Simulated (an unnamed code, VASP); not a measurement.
# InF3 (R-3c): VASP beside the unnamed code, part 2 of 2

Wanted: the spread between two codes on one cell, functional and k mesh. The two relaxations start from unlike cells of this crystal (the structure described is the unnamed code's start), so only their ends are compared.

VASP 6.6.1 and the unnamed code.

So far: The structure; the unnamed code: relaxation of cell and atoms, PBE; VASP: relaxation of cell and atoms, PBE.

## (3) VASP: relaxation of cell and atoms, PBE (continued)

Level of this step: PBE; plane waves and PAW (In_d, F) (VASP).

Numbers of over 12 decimals in the logs are rounded to 6 here.

OUTCAR, selected parts (step 3):

```text
ion  position               nearest neighbor table
   1  0.000  0.000  0.000-   4 2.11   3 2.11   6 2.11   8 2.11   7 2.11   5 2.11
   2  0.500  0.500  0.500-   5 2.11   6 2.11   7 2.11   8 2.11   4 2.11   3 2.11
   3  0.860  0.250  0.640-   1 2.11   2 2.11
   4  0.250  0.640  0.860-   1 2.11   2 2.11
   5  0.360  0.140  0.750-   2 2.11   1 2.11
   6  0.750  0.360  0.140-   1 2.11   2 2.11
   7  0.140  0.750  0.360-   1 2.11   2 2.11
   8  0.640  0.860  0.250-   1 2.11   2 2.11

  LATTYP: Found a trigonal (rhomboedric) cell.
 ALAT       =     5.8331965755
 COS(alpha) =     0.5460145692

 Subroutine GETGRP returns: Found 12 space group operations
 (whereof  6 operations were pure point group operations)

The static configuration has the point symmetry S_6 .
 The point group associated with its full space group is D_3d.

 Found     32 irreducible k-points:

   k-points           NKPTS =     32   k-points in BZ     NKDIM =     32   number of bands    NBANDS=     42

   dimension x,y,z NGX =    48 NGY =   48 NGZ =   48
   dimension x,y,z NGXF=    96 NGYF=   96 NGZF=   96

   ENCUT  =  600.0 eV  44.10 Ry    6.64 a.u.  11.65 11.65 11.65*2*pi/ulx,y,z

   NELECT =      68.0000    total number of electrons

 k-points in reciprocal lattice and weights: Automatic mesh
   0.00000000  0.00000000  0.00000000       0.005
   0.16666667  0.00000000  0.00000000       0.028
   0.33333333  0.00000000  0.00000000       0.028
   0.50000000  0.00000000  0.00000000       0.014
   0.16666667  0.16666667  0.00000000       0.028
   0.33333333  0.16666667  0.00000000       0.056
   0.50000000  0.16666667  0.00000000       0.056
  -0.33333333  0.16666667  0.00000000       0.056
  -0.16666667  0.16666667  0.00000000       0.028
[...]
-0.33333333  0.50000000  0.33333333       0.028
   0.50000000  0.50000000  0.50000000       0.005

 average (electrostatic) potential at core
       1 -99.1757       2 -99.1757       3 -77.8853       4 -77.8853       5 -77.8853
       6 -77.8853       7 -77.8853       8 -77.8853

 E-fermi :   0.1069

 k-point     1 :       0.0000    0.0000    0.0000
  band No.  band energies     occupation
    ...
     30      -2.1464      2.00000
     31      -2.0827      2.00000
     32      -2.0827      2.00000
     33      -1.8934      2.00000
     34      -1.8934      2.00000
     35       2.0967      0.00000
     36       7.5602      0.00000
     37       8.7125      0.00000
     38       9.3855      0.00000
     39       9.3855      0.00000
    ...

 k-point     2 :       0.1667    0.0000    0.0000
  band No.  band energies     occupation
    ...
     30      -2.1537      2.00000
     31      -2.1385      2.00000
     32      -2.1324      2.00000
     33      -1.9207      2.00000
     34      -1.8998      2.00000
     35       2.4671      0.00000
     36       6.9679      0.00000
     37       8.9693      0.00000
     38       9.0470      0.00000
     39       9.6108      0.00000
    ...

 k-point     3 :       0.3333    0.0000    0.0000
  band No.  band energies     occupation
    ...
     30      -2.2406      2.00000
     31      -2.1201      2.00000
     32      -2.1200      2.00000
     33      -1.9759      2.00000
     34      -1.9419      2.00000
     35       3.3897      0.00000
     36       5.8274      0.00000
     37       8.9155      0.00000
     38       9.5109      0.00000
     39       9.5603      0.00000
    ...

  Total       -0.0261847     -0.0261847      0.0145236      0.0000000     -0.0000000      0.0000000
  in kB       -0.3231984     -0.3231985      0.1792653      0.0000000     -0.0000000      0.0000000
  external PRESSURE =      -0.1557105 kB  Pullay stress =       0.0000000 kB

  energy-cutoff  :      600.00
  volume of cell :      129.80
      direct lattice vectors                 reciprocal lattice vectors
     2.774810635  1.602037899  4.866660579     0.180192476  0.104034160  0.068493236
    -2.774810635  1.602037899  4.866660579    -0.180192476  0.104034160  0.068493236
     0.000000000 -3.204075799  4.866660579     0.000000000 -0.208068319  0.068493236

 POSITION                                       TOTAL-FORCE (eV/Angst)
 -----------------------------------------------------------------------------------
      0.00000      0.00000      0.00000        -0.000000      0.000000      0.000000
      0.00000     -0.00000      7.29999        -0.000000      0.000000      0.000000
      1.69796     -0.26313      8.51666         0.001715      0.002971      0.000000
     -1.07686     -1.33891      8.51666         0.001715     -0.002971     -0.000000
      0.62110     -1.60204      6.08333         0.003431      0.000000      0.000000
      1.07686      1.33891      6.08333        -0.001715      0.002971      0.000000
     -1.69796      0.26313      6.08333        -0.001715     -0.002971     -0.000000
     -0.62110      1.60204      8.51666        -0.003431      0.000000      0.000000
 -----------------------------------------------------------------------------------
    total drift:                               -0.000001     -0.000000     -0.005475

  FREE ENERGIE OF THE ION-ELECTRON SYSTEM (eV)
  ---------------------------------------------------
  free  energy   TOTEN  =       -35.9957124970 eV

  energy  without entropy=      -35.9957124970  energy(sigma->0) =      -35.99571250

 reached required accuracy - stopping structural energy minimisation

 total charge
# of ion       s       p       d       tot
------------------------------------------
    1        0.527   0.539  10.082  11.148
    2        0.527   0.539  10.082  11.148
    3        1.731   4.357   0.000   6.088
    4        1.731   4.357   0.000   6.088
    5        1.731   4.357   0.000   6.088
    6        1.731   4.357   0.000   6.088
    7        1.731   4.357   0.000   6.088
    8        1.731   4.357   0.000   6.088
--------------------------------------------------
tot         11.441  27.220  20.164  58.825

[... 3 further parts left out ...]
```

CONTCAR:

```
InF3
   1.00000000000000
     2.7748106351303470    1.6020378994767865    4.8666605792362061
    -2.7748106351303470    1.6020378994767865    4.8666605792362061
     0.0000000000000000   -3.2040757990533253    4.8666605792361759
  In              F
     2     6
Direct
     0.0000000000000000    0.0000000000000000    0.0000000000000000
     0.5000000000000000    0.5000000000000000    0.5000000000000000
     0.8619174366361915    0.2499999335000808    0.6380827317637273
     0.2499999422999196    0.6380828234638034    0.8619173361362765
     0.3619173450361101    0.1380827229638885    0.7500000340000028
     0.7500001257000789    0.3619172444361934    0.1380827317637272
     0.1380826313638070    0.7500001343999160    0.3619173361362766
     0.6380827229638886    0.8619173450361099    0.2500000340000028
```

## (4) Side by side

Known differences besides the potentials themselves: the cutoff is 420 eV in the unnamed code and 600 eV in VASP; the unnamed code adds a Pulay correction to the stress that steers its cell, VASP none. Total energies have different zeros and are not compared.

Both answers:

```tsv
quantity	unnamed code	VASP	difference
volume (Å³)	130.95	129.80	+0.88 %
edge a after relaxation, in the typed setting (Å)	5.835	5.827	+0.14 %
```

## (5) Summary of results

```yaml
difference_in_volume_relaxation_of_cell_and_atoms_pbe: 0.88 %
```

**Reading.** The difference in volume is 0.88 % (relaxation of cell and atoms, PBE), within the 1.2 % picked in this series as the mark of a large difference, as far as the stopping tolerances let one tell. Such differences can come from data sets, numerical settings and the points named under the comparisons, not from the functional's error against experiment.

Run times and hardware (cell relaxation, PBE, InF3, 8 atoms, k-mesh 6×6×6), on shared hosts:

| program | cutoff | hardware | wall time |
| --- | --- | --- | --- |
| VASP | 600 eV | 2 MPI ranks of AMD EPYC 9R14 (Zen 4) | not given |
| unnamed code | 420 eV | 1 thread of Intel Xeon Platinum 8259CL at 2.50GHz (Skylake/Cascade Lake) | 1.7 min |

[Lines on the potential files, build, host, timing and source positions are cut from VASP's logs without a mark.]

[Logs are printed without paths, hosts, clocks, repeated set-up lines and the standing remarks that a program may print on its own settings, such as how far it seeks lower states.]

[Hosts, paths, dates, database ids (printed as entryN), source tags and the programs' standing remarks are cut or masked in the printed files.]

[VASP runs that did not converge can be left out without a line of their own.]
